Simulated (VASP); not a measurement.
# SnS2 (Berndtite-2T): quasiparticle gap under strain, part 4 of 5

Wanted: the deformation potential of the gap of SnS2 (Berndtite-2T), from G0W0. The cell is of the CdI2 type, one of the forms listed for this formula. The start is a cell from a database of measured crystal structures.

VASP 6.6.1, plane waves and PAW; the level of theory is named at each step.

So far, quasiparticle gap on the mesh (eV): step 5 (G0W0) 2.27. Also gap on the k-mesh (eV): step 4 (empty bands) 1.44; step 6 (ground state of a strained cell, scale 0.94) 1.55.

The database entry behind the starting cell differs from later determinations by our own check (c about 0.5 % short), so it need not match the best structure at ambient conditions.

## (8) G0W0, scale 0.94

This step: G0W0 on PBE; plane waves and PAW (Sn_d_GW, S_GW) (VASP 6.6.1).

G0W0 on the strained cell, with unchanged settings.

Contents of INCAR:

```
SYSTEM = SnS2
PREC = Accurate
ENCUT = 300
ISMEAR = 0
SIGMA = 0.01
LREAL = .FALSE.
GGA = PE
NBANDS = 288
ALGO = EVGW0
NELMGW = 1
ENCUTGW = 150
NOMEGA = 48
PRECFOCK = Fast
NBANDSGW = 24
LWAVE = .FALSE.
LCHARG = .FALSE.
```

Contents of POSCAR:

```
SnS2
1.0
    3.5647138496      0.0000000000      0.0000000000
   -1.7823569248      3.0871327510      0.0000000000
    0.0000000000      0.0000000000      5.7482112859
Sn S
1 2
Direct
    0.0000000000      0.0000000000      0.0000000000
    0.6666666667      0.3333333333      0.7463795953
    0.3333333333      0.6666666667      0.2536204047
```

Contents of KPOINTS:

```
Automatic mesh
0
Gamma
6 6 4
0 0 0
```

Potentials, in the order of the species: Sn_d_GW and S_GW (PBE family, release 64).

Run with:

```console
> mpirun -np 8 vasp_std
```

The log of the run:

```text
[banner, memory and clock lines left out]
running    8 mpi-ranks, on    1 nodes
[...]
[... a notice as in an earlier step ...]

 [... a notice as in an earlier step ...]

 LDA part: xc-table for (Slater+PW92), standard interpolation
 found WAVECAR, reading the header
 POSCAR, INCAR and KPOINTS ok, starting setup
[...]
reading WAVECAR
 the WAVECAR file was read successfully
 initial charge from wavefunction
 available memory per node:     32.54 GB, setting MAXMEM to     33319

 The Fermi energy was updated, please check that it is located mid-gap
 values below the HOMO (VB) or above the LUMO (CB) will cause erroneous energies
 E-fermi :   5.3287

 calculate exact exchange contribution
 the WAVEDER file was read successfully
energies w=
    0.000    0.000    0.672    0.000    1.342    0.000    2.006    0.000
    2.662    0.000    3.310    0.000    3.946    0.000    4.571    0.000
    5.185    0.000    5.787    0.000    6.379    0.000    6.961    0.000
[...]
total number of BLAS operations      25207.87 Gflops
NQ=  20    0.3333    0.0000    0.5000,
|.........|.........|.........|.........|.........|.........|.........|.........
 performed      47745000 updates of chi_q(r,r)
 total number of BLAS operations      26772.77 Gflops
NQ=  21    0.5000    0.0000    0.5000,
|.........|.........|.........|.........|.........|.........|.........|.........
 performed      49617000 updates of chi_q(r,r)
 total number of BLAS operations      27785.62 Gflops
NQ=  22    0.1667    0.1667    0.5000,
|.........|.........|.........|.........|.........|.........|.........|.........
 performed      52222000 updates of chi_q(r,r)
 total number of BLAS operations      29305.17 Gflops
NQ=  23    0.3333    0.1667    0.5000,
|.........|.........|.........|.........|.........|.........|.........|.........
 performed      55242000 updates of chi_q(r,r)
 total number of BLAS operations      30938.52 Gflops
NQ=  24    0.3333    0.3333    0.5000,
|.........|.........|.........|.........|.........|.........|.........|.........
 performed      56879000 updates of chi_q(r,r)
 total number of BLAS operations      31810.70 Gflops
 resolving degeneracies of screened two electron integrals

 calculate QP shifts <psi_nk| G(iteration)W_0 |psi_nk>: iteration 1
 entering main loop
```

Wall time 5.9 min (8 MPI ranks of Intel Xeon 6975P-C (Granite Rapids), shared host); peak memory 2.9 GiB; 47 min of CPU time.

OUTCAR, selected parts (step 8):

```text
 QP shifts <psi_nk| G(iteration)W_0 |psi_nk>: iteration 1
 for sc-GW calculations column KS-energies equals QP-energies in previous step
 and V_xc(KS)=  KS-energies - (<T + V_ion + V_H > + <T+V_H+V_ion>^1  + <V_x>^1)
 k-point   1 :       0.0000    0.0000    0.0000
  band No.  KS-energies  QP-energies   sigma(KS)   V_xc(KS)     V^pw_x(r,r')   Z            occupation Imag(sigma)
    ...
     10       3.8951       3.2538     -14.3260     -13.4668     -16.0871       0.7463       2.0000       0.0995
     11       4.1872       3.6000     -14.3356     -13.5431     -15.9717       0.7410       2.0000       0.0955
     12       4.1872       3.6000     -14.3356     -13.5431     -15.9717       0.7410       2.0000       0.0955
     13       4.5521       3.9000     -14.4905     -13.6122     -16.2789       0.7424       2.0000       0.0957
     14       6.8840       7.1569     -12.0976     -12.4461      -8.3188       0.7830       0.0000      -0.0366
     15       8.3050       8.5237     -10.3363     -10.6123      -6.1551       0.7925       0.0000      -0.0698
     16      10.1549      10.5397     -11.1344     -11.6313      -6.4223       0.7745       0.0000      -0.1123
     17      10.1549      10.5397     -11.1344     -11.6313      -6.4223       0.7745       0.0000      -0.1123
    ...

[... 2 parts as in an earlier step ...]

[... 1 further part left out ...]
[key lines of the parts left out:]
E-fermi :   5.3287
```

The gap is now 2.427 eV, +152 meV against the unstrained cell. Spin-orbit coupling is left out.

## (9) Ground state of a strained cell, scale 0.97

This step: PBE; plane waves and PAW (Sn_d_GW, S_GW) (VASP 6.6.1).

The volume is scaled by 0.97, at the same cutoff, mesh and band count, and the chain is run again.

Contents of INCAR:

```
SYSTEM = SnS2
PREC = Accurate
ENCUT = 300
EDIFF = 1E-08
NELM = 100
ISMEAR = 0
SIGMA = 0.01
LREAL = .FALSE.
ALGO = Normal
GGA = PE
NBANDS = 19
LORBIT = 11
LWAVE = .TRUE.
LCHARG = .FALSE.
KPAR = 8
```

Contents of POSCAR:

```
SnS2
1.0
    3.6022399110      0.0000000000      0.0000000000
   -1.8011199555      3.1196312735      0.0000000000
    0.0000000000      0.0000000000      5.8087232200
Sn S
1 2
Direct
    0.0000000000      0.0000000000      0.0000000000
    0.6666666667      0.3333333333      0.7463795953
    0.3333333333      0.6666666667      0.2536204047
```

KPOINTS is that of step 8.

Run with:

```console
> mpirun -np 8 vasp_std
```

The log of the run:

```text
[... set-up lines as in an earlier step ...]
 entering main loop
       N       E                     dE             d eps       ncg     rms          rms(c)
DAV:   1     0.140876129611E+03    0.14088E+03   -0.86207E+03  1262   0.377E+03
DAV:   2    -0.240393862271E+01   -0.14328E+03   -0.13800E+03  1551   0.628E+02
DAV:   3    -0.132676173204E+02   -0.10864E+02   -0.10811E+02  1460   0.993E+01
DAV:   4    -0.135571659401E+02   -0.28955E+00   -0.28906E+00  1614   0.129E+01
[...]
DAV:  14    -0.130348504677E+02   -0.37333E-07   -0.32497E-07  1105   0.457E-03    0.574E-04
DAV:  15    -0.130348503977E+02    0.69971E-07   -0.34510E-08  1284   0.315E-03    0.142E-04
DAV:  16    -0.130348503963E+02    0.14625E-08   -0.23315E-09   766   0.535E-04
   1 F= -.13034850E+02 E0= -.13034850E+02  d E =-.573203E-13
 writing wavefunctions
```

Elapsed: 2.2 s, on 8 MPI ranks; peak memory 1.2 GiB.

From OUTCAR (step 9):

```text
  Total        2.4700261      2.4700261      1.8219796      0.0000000      0.0000000      0.0000000
  in kB       60.6255295     60.6255295     44.7195577      0.0000000      0.0000000      0.0000000
  external PRESSURE =      55.3235389 kB  Pullay stress =       0.0000000 kB

 POSITION                                       TOTAL-FORCE (eV/Angst)
 -----------------------------------------------------------------------------------
      0.00000      0.00000      0.00000        -0.000000      0.000000      0.000000
      1.80112      1.03988      4.33551        -0.000000     -0.000000     -0.302525
     -0.00000      2.07975      1.47321         0.000000      0.000000      0.302525
 -----------------------------------------------------------------------------------
    total drift:                               -0.000000     -0.000000     -0.000000

  FREE ENERGIE OF THE ION-ELECTRON SYSTEM (eV)
  ---------------------------------------------------
  free  energy   TOTEN  =       -13.0348503963 eV

  energy  without entropy=      -13.0348503963  energy(sigma->0) =      -13.03485040

[... 1 part as in an earlier step ...]

[... 2 further parts left out ...]
[key lines of the parts left out:]
E-fermi :   4.2418
```

The run ends at a pressure of 5.53 GPa, with forces up to 0.30 eV/Å.

## (10) Empty bands, scale 0.97

The empty bands are made again, for the run that follows.

Contents of INCAR:

```
SYSTEM = SnS2
PREC = Accurate
ENCUT = 300
ISMEAR = 0
SIGMA = 0.01
LREAL = .FALSE.
GGA = PE
NBANDS = 288
ALGO = Exact
NELM = 1
LWAVE = .TRUE.
LCHARG = .FALSE.
LOPTICS = .TRUE.
NEDOS = 1000
CSHIFT = 0.1
```

POSCAR is that of step 9.

KPOINTS is that of step 9.

Run with:

```console
> mpirun -np 8 vasp_std
```

The log of the run:

```text
[... set-up lines as in an earlier step ...]
 entering main loop
       N       E                     dE             d eps       ncg     rms          rms(c)
DIA:   1    -0.130348504075E+02   -0.13035E+02    0.00000E+00     0   0.000E+00
   1 F= -.13034850E+02 E0= -.13034850E+02  d E =-.139891E-15
 writing wavefunctions
 optical routines
 imaginary and real dielectric function
 recalculating local potential from charge density
 direction            1
 direction            2
 direction            3
```

The job ended after 5 s (8 MPI ranks; peak memory 1.4 GiB).

OUTCAR, selected parts (step 10):

```text
  Total        2.4701338      2.4701338      1.8221046      0.0000000      0.0000000     -0.0000000
  in kB       60.6281718     60.6281718     44.7226276      0.0000000      0.0000000     -0.0000000
  external PRESSURE =      55.3263237 kB  Pullay stress =       0.0000000 kB

 POSITION                                       TOTAL-FORCE (eV/Angst)
 -----------------------------------------------------------------------------------
      0.00000      0.00000      0.00000         0.000000      0.000000      0.000000
      1.80112      1.03988      4.33551         0.000000     -0.000000     -0.302501
     -0.00000      2.07975      1.47321        -0.000000      0.000000      0.302501
 -----------------------------------------------------------------------------------
    total drift:                               -0.000000     -0.000000     -0.000000

  FREE ENERGIE OF THE ION-ELECTRON SYSTEM (eV)
  ---------------------------------------------------
  free  energy   TOTEN  =       -13.0348504075 eV

  energy  without entropy=      -13.0348504075  energy(sigma->0) =      -13.03485041

[... 2 parts as in an earlier step ...]

[... 1 further part left out ...]
[key lines of the parts left out:]
E-fermi :   4.2480
```

## (11) G0W0, scale 0.97

This step: G0W0 on PBE; plane waves and PAW (Sn_d_GW, S_GW) (VASP 6.6.1).

Contents of INCAR:

```
SYSTEM = SnS2
PREC = Accurate
ENCUT = 300
ISMEAR = 0
SIGMA = 0.01
LREAL = .FALSE.
GGA = PE
NBANDS = 288
ALGO = EVGW0
NELMGW = 1
ENCUTGW = 150
NOMEGA = 48
PRECFOCK = Fast
NBANDSGW = 24
LWAVE = .FALSE.
LCHARG = .FALSE.
```

POSCAR is that of step 10.

KPOINTS is that of step 10.

Run with:

```console
> mpirun -np 8 vasp_std
```

The log of the run:

```text
[banner, memory and clock lines left out]
running    8 mpi-ranks, on    1 nodes
[...]
[... a notice as in an earlier step ...]

 [... a notice as in an earlier step ...]

 LDA part: xc-table for (Slater+PW92), standard interpolation
 found WAVECAR, reading the header
 POSCAR, INCAR and KPOINTS ok, starting setup
[...]
reading WAVECAR
 the WAVECAR file was read successfully
 initial charge from wavefunction
 available memory per node:     33.89 GB, setting MAXMEM to     34706

 The Fermi energy was updated, please check that it is located mid-gap
 values below the HOMO (VB) or above the LUMO (CB) will cause erroneous energies
 E-fermi :   4.9449

 calculate exact exchange contribution
 the WAVEDER file was read successfully
energies w=
    0.000    0.000    0.670    0.000    1.337    0.000    2.000    0.000
    2.654    0.000    3.299    0.000    3.934    0.000    4.557    0.000
    5.169    0.000    5.770    0.000    6.359    0.000    6.940    0.000
[...]
total number of BLAS operations      27061.03 Gflops
NQ=  20    0.3333    0.0000    0.5000,
|.........|.........|.........|.........|.........|.........|.........|.........
 performed      47745000 updates of chi_q(r,r)
 total number of BLAS operations      28625.93 Gflops
NQ=  21    0.5000    0.0000    0.5000,
|.........|.........|.........|.........|.........|.........|.........|.........
 performed      49617000 updates of chi_q(r,r)
 total number of BLAS operations      29702.06 Gflops
NQ=  22    0.1667    0.1667    0.5000,
|.........|.........|.........|.........|.........|.........|.........|.........
 performed      52222000 updates of chi_q(r,r)
 total number of BLAS operations      31266.97 Gflops
NQ=  23    0.3333    0.1667    0.5000,
|.........|.........|.........|.........|.........|.........|.........|.........
 performed      55242000 updates of chi_q(r,r)
 total number of BLAS operations      33054.57 Gflops
NQ=  24    0.3333    0.3333    0.5000,
|.........|.........|.........|.........|.........|.........|.........|.........
 performed      56879000 updates of chi_q(r,r)
 total number of BLAS operations      33926.75 Gflops
 resolving degeneracies of screened two electron integrals

 calculate QP shifts <psi_nk| G(iteration)W_0 |psi_nk>: iteration 1
 entering main loop
```

Elapsed: 5.9 min, on 8 MPI ranks; peak memory 3 GiB; 47 min of CPU time.

OUTCAR, selected parts (step 11):

```text
 QP shifts <psi_nk| G(iteration)W_0 |psi_nk>: iteration 1
 for sc-GW calculations column KS-energies equals QP-energies in previous step
 and V_xc(KS)=  KS-energies - (<T + V_ion + V_H > + <T+V_H+V_ion>^1  + <V_x>^1)
 k-point   1 :       0.0000    0.0000    0.0000
  band No.  KS-energies  QP-energies   sigma(KS)   V_xc(KS)     V^pw_x(r,r')   Z            occupation Imag(sigma)
    ...
     10       3.5751       2.9514     -14.2277     -13.3857     -15.9838       0.7407       2.0000       0.1029
     11       3.8487       3.2774     -14.2398     -13.4629     -15.8814       0.7353       2.0000       0.0994
     12       3.8487       3.2774     -14.2398     -13.4629     -15.8814       0.7353       2.0000       0.0994
     13       4.1967       3.5588     -14.4081     -13.5435     -16.2005       0.7377       2.0000       0.0990
     14       6.3171       6.5695     -12.0301     -12.3538      -8.3768       0.7795       0.0000      -0.0360
     15       7.9288       8.1390     -10.2460     -10.5121      -6.0868       0.7898       0.0000      -0.0714
     16       9.7354      10.1128     -11.0562     -11.5447      -6.3653       0.7726       0.0000      -0.1176
     17       9.7354      10.1128     -11.0562     -11.5447      -6.3653       0.7726       0.0000      -0.1176
    ...

[... 2 parts as in an earlier step ...]

[... 1 further part left out ...]
[key lines of the parts left out:]
E-fermi :   4.9449
```

The gap is now 2.350 eV, +75 meV against the unstrained cell. Spin-orbit coupling is left out.

## (12) Ground state of a strained cell, scale 1.03

This step: PBE; plane waves and PAW (Sn_d_GW, S_GW) (VASP 6.6.1).

The volume is scaled by 1.03, at the same cutoff, mesh and band count, and the chain is run again.

Contents of INCAR:

```
SYSTEM = SnS2
PREC = Accurate
ENCUT = 300
EDIFF = 1E-08
NELM = 100
ISMEAR = 0
SIGMA = 0.01
LREAL = .FALSE.
ALGO = Normal
GGA = PE
NBANDS = 19
LORBIT = 11
LWAVE = .TRUE.
LCHARG = .FALSE.
KPAR = 8
```

Contents of POSCAR:

```
SnS2
1.0
    3.6750320463      0.0000000000      0.0000000000
   -1.8375160232      3.1826711119      0.0000000000
    0.0000000000      0.0000000000      5.9261027886
Sn S
1 2
Direct
    0.0000000000      0.0000000000      0.0000000000
    0.6666666667      0.3333333333      0.7463795953
    0.3333333333      0.6666666667      0.2536204047
```

KPOINTS is that of step 11.

Run with:

```console
> mpirun -np 8 vasp_std
```

The log of the run:

```text
[... set-up lines as in an earlier step ...]
 entering main loop
       N       E                     dE             d eps       ncg     rms          rms(c)
DAV:   1     0.137356873628E+03    0.13736E+03   -0.86824E+03  1310   0.374E+03
DAV:   2    -0.204463970046E+01   -0.13940E+03   -0.13447E+03  1525   0.649E+02
DAV:   3    -0.133143614373E+02   -0.11270E+02   -0.11201E+02  1474   0.101E+02
DAV:   4    -0.136240811628E+02   -0.30972E+00   -0.30919E+00  1565   0.138E+01
[...]
DAV:  14    -0.131222427762E+02   -0.38393E-07   -0.33306E-07  1060   0.545E-03    0.480E-04
DAV:  15    -0.131222427488E+02    0.27473E-07   -0.35064E-08  1224   0.283E-03    0.121E-04
DAV:  16    -0.131222427400E+02    0.87675E-08   -0.42015E-09   798   0.593E-04
   1 F= -.13122243E+02 E0= -.13122243E+02  d E =-.926515E-69
 writing wavefunctions
```

Elapsed: 2.4 s, on 8 MPI ranks; peak memory 1.3 GiB.

OUTCAR, selected parts (step 12):

```text
  Total        0.2871266      0.2871266     -0.1928661     -0.0000000      0.0000000      0.0000000
  in kB        6.6368500      6.6368500     -4.4580455     -0.0000000      0.0000000      0.0000000
  external PRESSURE =       2.9385515 kB  Pullay stress =       0.0000000 kB

 POSITION                                       TOTAL-FORCE (eV/Angst)
 -----------------------------------------------------------------------------------
      0.00000      0.00000      0.00000        -0.000000      0.000000      0.000000
      1.83752      1.06089      4.42312        -0.000000     -0.000000      0.262312
     -0.00000      2.12178      1.50298         0.000000      0.000000     -0.262312
 -----------------------------------------------------------------------------------
    total drift:                               -0.000000     -0.000000      0.000000

  FREE ENERGIE OF THE ION-ELECTRON SYSTEM (eV)
  ---------------------------------------------------
  free  energy   TOTEN  =       -13.1222427400 eV

  energy  without entropy=      -13.1222427400  energy(sigma->0) =      -13.12224274

[... 1 part as in an earlier step ...]

[... 2 further parts left out ...]
[key lines of the parts left out:]
E-fermi :   3.6683
```

The run ends at a pressure of 0.29 GPa, with forces up to 0.26 eV/Å.

## (13) Empty bands, scale 1.03

The empty bands are made again, for the run that follows.

Contents of INCAR:

```
SYSTEM = SnS2
PREC = Accurate
ENCUT = 300
ISMEAR = 0
SIGMA = 0.01
LREAL = .FALSE.
GGA = PE
NBANDS = 288
ALGO = Exact
NELM = 1
LWAVE = .TRUE.
LCHARG = .FALSE.
LOPTICS = .TRUE.
NEDOS = 1000
CSHIFT = 0.1
```

POSCAR is that of step 12.

KPOINTS is that of step 12.

Run with:

```console
> mpirun -np 8 vasp_std
```

The log of the run:

```text
[... set-up lines as in an earlier step ...]
 entering main loop
       N       E                     dE             d eps       ncg     rms          rms(c)
DIA:   1    -0.131222427564E+02   -0.13122E+02    0.00000E+00     0   0.000E+00
   1 F= -.13122243E+02 E0= -.13122243E+02  d E =-.115265E-42
 writing wavefunctions
 optical routines
 imaginary and real dielectric function
 recalculating local potential from charge density
 direction            1
 direction            2
 direction            3
```

It took 5.6 s on 8 MPI ranks; peak memory 1.4 GiB.

From OUTCAR (step 13):

```text
  Total        0.2867815      0.2867815     -0.1932148     -0.0000000      0.0000000      0.0000000
  in kB        6.6288719      6.6288719     -4.4661037     -0.0000000      0.0000000      0.0000000
  external PRESSURE =       2.9305467 kB  Pullay stress =       0.0000000 kB

 POSITION                                       TOTAL-FORCE (eV/Angst)
 -----------------------------------------------------------------------------------
      0.00000      0.00000      0.00000        -0.000000      0.000000      0.000000
      1.83752      1.06089      4.42312         0.000000     -0.000000      0.262340
     -0.00000      2.12178      1.50298        -0.000000      0.000000     -0.262340
 -----------------------------------------------------------------------------------
    total drift:                                0.000000     -0.000000      0.000000

  FREE ENERGIE OF THE ION-ELECTRON SYSTEM (eV)
  ---------------------------------------------------
  free  energy   TOTEN  =       -13.1222427564 eV

  energy  without entropy=      -13.1222427564  energy(sigma->0) =      -13.12224276

[... 2 parts as in an earlier step ...]

[... 1 further part left out ...]
[key lines of the parts left out:]
E-fermi :   3.6405
```

(Continued in part 5 of 5.)

[Lines on the potential files, build, host, timing and source positions are cut from VASP's logs without a mark.]

[Logs are printed without paths, hosts, clocks, repeated set-up lines and the standing remarks that a program may print on its own settings, such as how far it seeks lower states.]

[Hosts, paths, dates, database ids (printed as entryN), source tags and the programs' standing remarks are cut or masked in the printed files.]

[Pressures printed for these runs are not shown converged in the cutoff: they can be off by several GPa and have the wrong sign.]

[In band tables of VASP the shares of atoms and orbitals are scaled to a sum of 1 inside the atoms' spheres.]
